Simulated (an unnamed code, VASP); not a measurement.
# Cross-check of BaLiF3 (Pm-3m) between VASP and the unnamed code

Aim: how closely do two programs agree when they are given the same cell, functional and k mesh? The cell is taken from a series of runs on this material, whose earlier steps may have relaxed, scaled, displaced or heated it; both programs get it as it stands.

Program: the unnamed code. Level of theory: plane waves, with VASP 6.6.1 beside it; PBE0 form with 20 % exact exchange. Results are calculated unless marked as measured.

## (1) Starting point

Symmetry: Pm-3m, No. 221, cubic system. Conventional cell: a = 3.959 Å, b = 3.959 Å, c = 3.959 Å, α = 90.00°, β = 90.00°, γ = 90.00°. Nearest to Ba lie 12 F at 2.80 Å. Li has 6 F at 1.98 Å nearest. Nearest to F lie 2 Li at 1.98 Å and 4 Ba at 2.80 Å. Farther neighbours and most contacts between anions are not listed.

## (2) the unnamed code: single point, PBE0 form with 20 % exact exchange

The unnamed code runs on its PAW soft_1 files.

With cell and atoms fixed, the geometry can't cause a difference; cores, projectors, grids and the points listed under the comparison can.

input.yaml

```yaml
crystal:
  lattice:
    - [3.95853372, 0.0, 0.0]
    - [0.0, 3.95853372, 0.0]
    - [0.0, 0.0, 3.95853372]
  atoms:
    - { symbol: Ba, position: [0.0, 0.0, 0.0] }
    - { symbol: Li, position: [0.5, 0.5, 0.5] }
    - { symbol: F, position: [0.0, 0.5, 0.5] }
    - { symbol: F, position: [0.5, 0.5, 0.0] }
    - { symbol: F, position: [0.5, 0.0, 0.5] }
basis:
  ecutwfc: 420.0
  ecutrho_ratio: 4
  xc_grid: 2
  fft_grid_basis: typed
  precision: f64
kpoints:
  mp_grid: { grid: [2, 2, 2] }
  band_path: { path: [VBM, CBM], npoints: 1 }
hamiltonian:
  xc: { preset: pbe0, exx: 0.2 }
  pseudopotentials:
    kind: paw
    paw:
      folder: soft_1
      Li: "soft_1/Li.paw"
      F: "soft_1/F.paw"
      Ba: "soft_1/Ba.paw"
scf:
  max_iter: 80
  occupations: { method: fixed }
output:
  forces: true
checkpoint:
  write: "../host.hyb2.run"
  compress: false
  write_wavefunctions: true
  write_every: 100000
```

Launch:

```console
dft run input.yaml --threads 4 --pin off --max-ram 9420MiB --backend cpu --events-out ev --progress --plain --runs-dir out
```

Numbers of over 12 decimals in the logs are rounded to 6 here.

The log of the run:

```text
Engine: dft, aarch64-unknown-linux-gnu
Pseudopotentials: kind: paw
Pseudopotential: Ba, paw, valence charge 10, recommended cutoff 420 eV (normal), soft_1/Ba.paw
Pseudopotential: Li, paw, valence charge 3, recommended cutoff 420 eV (normal), soft_1/Li.paw
Pseudopotential: F, paw, valence charge 7, recommended cutoff 420 eV (normal), soft_1/F.paw
Functional definition: unnamed
  parameter a_1 = 0.2
  exchange = (1 - a_1)*pbe_x + a_1*exact_x
  correlation = pbe_c
davidson cushion auto → on  (no smearing: the cushion is to keep the highest requested band from converging to the state above it; pin scf.eigensolver.cushion to override)
Crystal: 5 atoms, lattice volume = 62.030 Å³
Basis set: ecut = 420 eV, 1213 PW (Γ), exchange–correlation on 54×54×54 points (8 copies of the dense FFT grid, shifted against one another)
Bands: 22, of which v1, the nominal top of the filled ones, is band 17 counted from 1 (16 counted from 0)
Symmetry: 48 space group operations
Space group: Pm-3m (ITA 221), of the structure as read, at distance tolerance 4.0e-5 Å
k-points: 4 of 8
Non-local potential: Ba, projectors of the file, l = 0: 3, l = 1: 2, l = 2: 2, l = 3: 2
Non-local potential: Li, projectors of the file, l = 0: 3, l = 1: 2, l = 2: 1
Non-local potential: F, projectors of the file, l = 0: 2, l = 1: 2, l = 2: 1
PAW form: soft (Blöchl's): semilocal exchange-correlation on the pseudo side does not see the compensation charge
PAW frozen core: Ba, regenerated for the run's functional, and the local potential with it (the file was generated under x = pbe(κ = 0.804, μ = 0.219515), c = pbe(β = 0.066725))
PAW frozen core: F, regenerated for the run's functional, and the local potential with it (the file was generated under x = pbe(κ = 0.804, μ = 0.219515), c = pbe(β = 0.066725))
PAW one-centre angular grid: Ba, 194 points (default); XC on 64 Gauss nodes
PAW one-centre angular grid: Li, 110 points (default); XC on 96 Gauss nodes
PAW one-centre angular grid: F, 110 points (default); XC on 64 Gauss nodes
Initial density: superposition of atomic densities (chi_scale 0.1, normalization cell, long waves kept (reshape's long-wave potential 0.00 eV rms))
Initial wavefunctions: pseudopotential atomic-orbital guess
Functional: x = pbe(κ = 0.804, μ = 0.219515), c = pbe(β = 0.066725), warm-up for x = 0.8 pbe(κ = 0.804, μ = 0.219515) + 0.2 exact, c = pbe(β = 0.066725)
SCF iter   1: F=—  HF=-8590.776715 eV  |F-HF|=—  |Δ(HF+E_count)|=         —  Δρ=1.20e-1  dr2=7.99e0  ethr=1.00e-1  ⟨swp⟩=6.5  Hψ=309  notcnv=0
preconditioner: auto → none  [insulator: Δε(μ)=3.731 eV  Ē_g=14.172 eV  n_scr=18 (ndim 8)  ℏωp=25.8 eV  f_vac=0.000]
SCF iter   2: F=—  HF=-8589.147173 eV  |F-HF|=—  |Δ(HF+E_count)|=    1.63e0  Δρ=8.41e-2  dr2=2.55e0  ethr=2.35e-2  ⟨swp⟩=4.0  Hψ=263  notcnv=0  defer=1
iter 3 solved again at ethr=2.85e-4 eV; its pass at ethr=7.50e-3 eV (dr2=9.70e-2 eV) is discarded
SCF iter   3: F=—  HF=-8588.481364 eV  |F-HF|=—  |Δ(HF+E_count)|=   6.66e-1  Δρ=1.44e-2  dr2=9.36e-2  ethr=2.85e-4  ⟨swp⟩=4.2  Hψ=452  notcnv=0  defer=3
SCF iter   4: F=-8588.526627 eV  HF=-8588.523596 eV  |F-HF|=3.03e-3  |Δ(HF+E_count)|=   4.22e-2  Δρ=3.33e-3  dr2=3.14e-3  ethr=2.75e-4  ⟨swp⟩=5.5  Hψ=251  notcnv=0  defer=2
SCF 1 stopped early in 4 iterations: F = -8588.526627 eV  dr2 = 3.14e-3
  greatest PAW one-centre occupation: 1.000 electrons in one spin orbital (limit 2), on the Li atom at site 1 (counted from 0), in its partial waves of l = 0
Initial density: handed on by an earlier stage of this run
Initial wavefunctions: those handed on with the density
Functional: x = 0.8 pbe(κ = 0.804, μ = 0.219515) + 0.2 exact, c = pbe(β = 0.066725)
Frozen-core exchange: fock
SCF iter   1: F=—  HF=-8591.635256 eV  |F-HF|=—  |Δ(HF+E_count)|=         —  Δρ=7.09e-3  dr2=3.39e-2  ethr=9.24e-5  ⟨swp⟩=5.8  Hψ=341  notcnv=0
preconditioner: auto → none  [insulator: Δε(μ)=9.115 eV  Ē_g=20.035 eV  n_scr=18 (ndim 8)  ℏωp=26.7 eV  f_vac=0.000]
SCF iter   2: F=—  HF=-8591.629953 eV  |F-HF|=—  |Δ(HF+E_count)|=   5.30e-3  Δρ=3.19e-3  dr2=4.92e-3  ethr=9.07e-5  ⟨swp⟩=3.2  Hψ=220  notcnv=0  defer=1
SCF iter   3: F=—  HF=-8591.637940 eV  |F-HF|=—  |Δ(HF+E_count)|=   7.99e-3  Δρ=3.52e-4  dr2=5.72e-5  ethr=1.20e-5  ⟨swp⟩=4.0  Hψ=274  notcnv=0
SCF iter   4: F=-8591.637998 eV  HF=-8591.638011 eV  |F-HF|=1.28e-5  |Δ(HF+E_count)|=   7.06e-5  Δρ=1.19e-4  dr2=4.47e-6  ethr=1.54e-7  ⟨swp⟩=5.5  Hψ=313  notcnv=0  defer=1
SCF 2 stopped early in 4 iterations: F = -8591.637998 eV  dr2 = 4.47e-6
hybrid outer 1: dexx = +7.606e-3 eV, tail = 2.01e-5 eV
Frozen-core exchange: fock
SCF iter   1: F=—  HF=-8591.638125 eV  |F-HF|=—  |Δ(HF+E_count)|=         —  Δρ=1.11e-4  dr2=2.90e-6  ethr=2.96e-7  ⟨swp⟩=3.8  Hψ=205  notcnv=0
preconditioner: auto → none  [insulator: Δε(μ)=8.970 eV  Ē_g=19.924 eV  n_scr=18 (ndim 8)  ℏωp=26.7 eV  f_vac=0.000]
SCF iter   2: F=-8591.638124 eV  HF=-8591.638124 eV  |F-HF|=9.15e-9  |Δ(HF+E_count)|=   4.45e-7  Δρ=1.12e-5  dr2=2.63e-8  ethr=8.41e-9  ⟨swp⟩=4.5  Hψ=258  notcnv=0
SCF 3 converged in 2 iterations: F = -8591.638124 eV  dr2 = 2.63e-8
  Residual-converged pass: ⟨swp⟩=3.5  Hψ=237  notcnv=0  max |occ|·‖R‖ = 6.4e-6 eV (tolerance 6.7e-6 eV)  dr2=2.56e-8  dr2_onsite=1.19e-8  max |Δocc| = 0.0e0
hybrid outer 2: dexx = +1.695e-7 eV, tail = 8.11e-8 eV, Δε = 2.16e-3 eV (about 2.06e-4 eV left of the loop's levels)
NSCF: frozen V_eff on 20 k-points
NSCF: frozen V_eff on 20 k-points
[...]
hybrid SCF converged: 2 outer / 6 inner (+4 warm-up), last move |dexx| = 1.70e-7 eV, tail = 8.11e-8 eV
Stability not checked: this state was not tested for a lower state beside it, because the functional holds exact exchange (a hybrid, or Hartree-Fock), whose exchange loop this test does not read (fock_operator; see scf.lower_state_search)
Free energy (F): -8591.638124 eV
Frozen-core exchange: fock
Harris-Foulkes:  -8591.638124 eV  (|F-HF|=9.15e-9)
Internal energy: -8591.638124 eV  (E = F + TS)
E sigma→0 (E₀):  -8591.638124 eV
Fermi energy:    3.583165 eV
--- Per-component energies (eV) ---
  E_band       = -206.417182
  E_kinetic    = 778.541784
  E_local      = -1943.372555  (includes V_loc(G=0)·N_el)
  E_nonlocal   = 331.814308
  E_hartree    = 709.174262
  E_xc         = -361.338895
  E_vxc        = -361.116239  (∫ρ·V_xc dr)
  E_exx        = -100.162668  (= α·E_x^exact, valence–valence)
  E_paw        = -5819.037205  (= ΣΔE_a)
  E_vpaw       = -230.312106  (= ΣTr[D̂ρ^β])
  E_aug_tail   = 0.002390  (compensation charges beyond the density's cutoff)
  E_ewald      = -2187.068998
  E_core_change = -0.190540  (= ΣΔE_core)
  E_smearing   = -0.000000  (= −TS)
  E_closure    = -0.000006  (closes the sum)
  Σ components = -8591.638124   (vs F -8591.638124, Δ=0.00e0)
--- Forces (eV/Å), atoms counted from 1 ---
  atom   1  Ba    -0.00000000     0.00000000     0.00000000
  atom   2  Li     0.00000000    -0.00000000     0.00000000
  atom   3  F     -0.00000000     0.00000000     0.00000000
  atom   4  F      0.00000000     0.00000000     0.00000000
  atom   5  F      0.00000000     0.00000000     0.00000000
  max |Σ_I F_I| component: 3.34e-24 eV/Å
--- Band table (eV) ---
  k-point 0: bands = [... 13 lower, 2.6479, 3.5832, 3.5832, 3.5832, 12.5540, 12.5540, 14.3466]
  k-point 1: bands = [... 13 lower, 2.7605, 2.7605, 3.0597, 3.0597, 14.0667, 14.7225, 16.4429]
  k-point 2: bands = [... 13 lower, 2.9724, 2.9724, 3.3113, 3.3707, 14.9762, 15.2716, 17.0133]
  k-point 3: bands = [... 13 lower, 3.3242, 3.3961, 3.3961, 3.3961, 14.1090, 14.1090, 14.1090]
  guard bands above this table: 2 of the run's 22 bands. The solve was not asked for them (output.publish_guard_bands: true or output.eigenvalues: true publishes all)
```

Run time: 43 s. Hardware: 4 threads of Arm Neoverse V1, shared host; peak memory 0.48 GiB.

## (3) VASP: single point, PBE0 form with 20 % exact exchange

The same cell, functional and mesh now go to VASP, with its own data sets.

Lines of VASP's logs that name or quote its potential files are left out.

The run reads the wave functions of an earlier VASP run, which isn't shown here.

INCAR

```
SYSTEM = BaLiF3
PREC = Accurate
ENCUT = 650
EDIFF = 1E-06
NELM = 100
ISMEAR = 0
SIGMA = 0.01
LREAL = .FALSE.
ALGO = Normal
LHFCALC = .TRUE.
AEXX = 0.2
GGA = PE
LASPH = .TRUE.
NBANDS = 23
PRECFOCK = Fast
LORBIT = 11
LWAVE = .FALSE.
LCHARG = .FALSE.
ISIF = 2
```

POSCAR

```
BaLiF3
1.0
    3.9585337200      0.0000000000      0.0000000000
    0.0000000000      3.9585337200      0.0000000000
    0.0000000000      0.0000000000      3.9585337200
Ba Li F
1 1 3
Direct
    0.0000000000      0.0000000000      0.0000000000
    0.5000000000      0.5000000000      0.5000000000
    0.0000000000      0.5000000000      0.5000000000
    0.5000000000      0.5000000000      0.0000000000
    0.5000000000      0.0000000000      0.5000000000
```

KPOINTS

```
Automatic mesh
0
Gamma
2 2 2
0 0 0
```

PAW data sets: Ba_sv, Li_sv and F (PBE family, release 64).

Launch:

```console
export OMP_NUM_THREADS=3
mpirun -np 1 vasp_std
```

The log of the run:

```text
[banner, memory and clock lines left out]
running    1 mpi-ranks, on    1 nodes
 distrk:  each k-point on    1 cores,    1 groups
 distr:  one band on    1 cores,    1 groups
 Offloading initialized ...    1 GPUs detected
 POSCAR found type information on POSCAR BaLiF
 POSCAR found :  3 types and       5 ions
 LDA part: xc-table for (Slater+PW92), standard interpolation
 found WAVECAR, reading the header
 POSCAR, INCAR and KPOINTS ok, starting setup
 FFT: planning ... GRIDC
 FFT: planning ... GRID_SOFT
 FFT: planning ... GRID
 reading WAVECAR
 the WAVECAR file was read successfully
 initial charge from wavefunction
 entering main loop
       N       E                     dE             d eps       ncg     rms          rms(c)
DAV:   1    -0.317993039343E+02   -0.31799E+02   -0.30988E-01   214   0.595E+00    0.484E-01
DAV:   2    -0.317995216097E+02   -0.21768E-03   -0.43162E-02   235   0.145E+00    0.292E-01
DAV:   3    -0.317977702545E+02    0.17514E-02   -0.49258E-03   241   0.530E-01    0.208E-01
DAV:   4    -0.317974431482E+02    0.32711E-03   -0.45375E-04   226   0.158E-01    0.129E-01
DAV:   5    -0.317972899033E+02    0.15324E-03   -0.18376E-04   257   0.107E-01    0.671E-02
DAV:   6    -0.317972462443E+02    0.43659E-04   -0.36447E-05   227   0.567E-02    0.366E-02
DAV:   7    -0.317972326015E+02    0.13643E-04   -0.10745E-05   265   0.270E-02    0.220E-02
DAV:   8    -0.317972288313E+02    0.37702E-05   -0.28911E-06   210   0.160E-02    0.134E-02
DAV:   9    -0.317972280069E+02    0.82439E-06   -0.10098E-06   162   0.988E-03
   1 F= -.31797228E+02 E0= -.31797228E+02  d E =-.395497E-32
```

OUTCAR, selected parts (step 3):

```text
ion  position               nearest neighbor table
   1  0.000  0.000  0.000-   3 2.80   4 2.80   5 2.80   3 2.80   5 2.80   3 2.80   4 2.80   3 2.80
                             4 2.80   5 2.80   5 2.80   4 2.80   2 3.43   2 3.43   2 3.43   2 3.43
   2  0.500  0.500  0.500-   3 1.98   4 1.98   5 1.98   4 1.98   5 1.98   3 1.98   1 3.43   1 3.43
                             1 3.43   1 3.43   1 3.43   1 3.43   1 3.43   1 3.43
   3  0.000  0.500  0.500-   2 1.98   2 1.98   1 2.80   1 2.80   1 2.80   1 2.80
   4  0.500  0.500  0.000-   2 1.98   2 1.98   1 2.80   1 2.80   1 2.80   1 2.80
   5  0.500  0.000  0.500-   2 1.98   2 1.98   1 2.80   1 2.80   1 2.80   1 2.80

  LATTYP: Found a simple cubic cell.
 ALAT       =     3.9585337200

 Subroutine GETGRP returns: Found 48 space group operations
 (whereof 48 operations were pure point group operations)

The static configuration has the point symmetry O_h .

 Found      4 irreducible k-points:

   k-points           NKPTS =      4   k-points in BZ     NKDIM =      8   number of bands    NBANDS=     23

   dimension x,y,z NGX =    36 NGY =   36 NGZ =   36
   dimension x,y,z NGXF=    72 NGYF=   72 NGZF=   72

   ENCUT  =  650.0 eV  47.77 Ry    6.91 a.u.   8.23  8.23  8.23*2*pi/ulx,y,z

   NELECT =      34.0000    total number of electrons

 k-points in reciprocal lattice and weights: Automatic mesh
   0.00000000  0.00000000  0.00000000       0.125
   0.50000000  0.00000000  0.00000000       0.375
   0.50000000  0.50000000  0.00000000       0.375
   0.50000000  0.50000000  0.50000000       0.125

  exchange ACFDT corr.  =         0.00000000  see jH, gK, PRB 81, 115126

 average (electrostatic) potential at core
       1 -32.7397       2 -55.3738       3 -70.0589       4 -70.0589       5 -70.0589

 E-fermi :  -1.9091

 k-point     1 :       0.0000    0.0000    0.0000
  band No.  band energies     occupation
    ...
     13      -2.8911      2.00000
     14      -2.8911      2.00000
     15      -1.9918      2.00000
     16      -1.9918      2.00000
     17      -1.9918      2.00000
     18       6.9593      0.00000
     19       6.9593      0.00000
     20       8.7645      0.00000
     21      10.3920      0.00000
     22      10.3920      0.00000
    ...

 k-point     2 :       0.5000    0.0000    0.0000
  band No.  band energies     occupation
    ...
     13      -3.1607      2.00000
     14      -2.7977      2.00000
     15      -2.7977      2.00000
     16      -2.5129      2.00000
     17      -2.5129      2.00000
     18       8.4727      0.00000
     19       9.1288      0.00000
     20      10.8419      0.00000
     21      11.4053      0.00000
     22      11.4053      0.00000
    ...

 k-point     3 :       0.5000    0.5000    0.0000
  band No.  band energies     occupation
    ...
     13      -3.4473      2.00000
     14      -2.6032      2.00000
     15      -2.6032      2.00000
     16      -2.2617      2.00000
     17      -2.2054      2.00000
     18       9.3819      0.00000
     19       9.6725      0.00000
     20      11.4132      0.00000
     21      11.4132      0.00000
     22      13.0669      0.00000
    ...

  Total        1.1932986      1.1932986      1.1932986      0.0000000     -0.0000000      0.0000000
  in kB       30.8217056     30.8217056     30.8217056      0.0000000     -0.0000000      0.0000000
  external PRESSURE =      30.8217056 kB  Pullay stress =       0.0000000 kB

  energy-cutoff  :      650.00
  volume of cell :       62.03
      direct lattice vectors                 reciprocal lattice vectors
     3.958533720  0.000000000  0.000000000     0.252618790  0.000000000  0.000000000
     0.000000000  3.958533720  0.000000000     0.000000000  0.252618790  0.000000000
     0.000000000  0.000000000  3.958533720     0.000000000  0.000000000  0.252618790

 POSITION                                       TOTAL-FORCE (eV/Angst)
 -----------------------------------------------------------------------------------
      0.00000      0.00000      0.00000         0.000000      0.000000      0.000000
      1.97927      1.97927      1.97927         0.000000      0.000000      0.000000
      0.00000      1.97927      1.97927         0.000000      0.000000      0.000000
      1.97927      1.97927      0.00000         0.000000      0.000000      0.000000
      1.97927      0.00000      1.97927         0.000000      0.000000      0.000000
 -----------------------------------------------------------------------------------
    total drift:                               -0.000006     -0.000018      0.000026

  FREE ENERGIE OF THE ION-ELECTRON SYSTEM (eV)
  ---------------------------------------------------
  free  energy   TOTEN  =       -31.7972280069 eV

  energy  without entropy=      -31.7972280069  energy(sigma->0) =      -31.79722801

 total charge
# of ion       s       p       d       tot
------------------------------------------
    1        1.994   5.657   0.193   7.844
    2        2.019   0.054   0.000   2.073
    3        1.735   4.418   0.000   6.153
    4        1.735   4.418   0.000   6.153
    5        1.735   4.418   0.000   6.153
--------------------------------------------------
tot          9.218  18.966   0.193  28.377

[... 1 further part left out ...]
```

Harder data sets than Ba_sv exist (the GW ones), and pressures, volumes and forces can shift noticeably with them.

## (4) Comparison

Known differences besides the potentials themselves: exact exchange at q = 0 is treated differently, which shows on coarse meshes; VASP keeps PBE cores, the unnamed code makes them for the functional; fixed occupations in the unnamed code, narrow Gaussian smearing in VASP; the cutoff is 420 eV in the unnamed code and 650 eV in VASP; VASP takes a coarser grid for exact exchange (PRECFOCK = Fast). Total energies have different zeros and are not compared.

The two programs side by side:

```csv
quantity,unnamed code,VASP,difference
gap on the k mesh (eV),8.971,8.951,+0.020
```

A gap on the mesh is an upper bound, since the band edges may lie between its points.

## (5) What came out

```
difference in gap on the k mesh (single point, PBE0 form with 20 % exact exchange) : 0.020 eV
```

The difference in gap on the k mesh is 0.020 eV (single point, PBE0 form with 20 % exact exchange), within the 0.08 eV picked in this series as the mark of a large difference. Such differences can come from data sets, numerical settings and the points named under the comparisons, not from the functional's error against experiment.

[Lines on the potential files, build, host, timing and source positions are cut from VASP's logs without a mark.]

[Logs are printed without paths, hosts, clocks, repeated set-up lines and the standing remarks that a program may print on its own settings, such as how far it seeks lower states.]

[Hosts, paths, dates, database ids (printed as entryN), source tags and the programs' standing remarks are cut or masked in the printed files.]

[VASP runs that did not converge can be left out without a line of their own.]
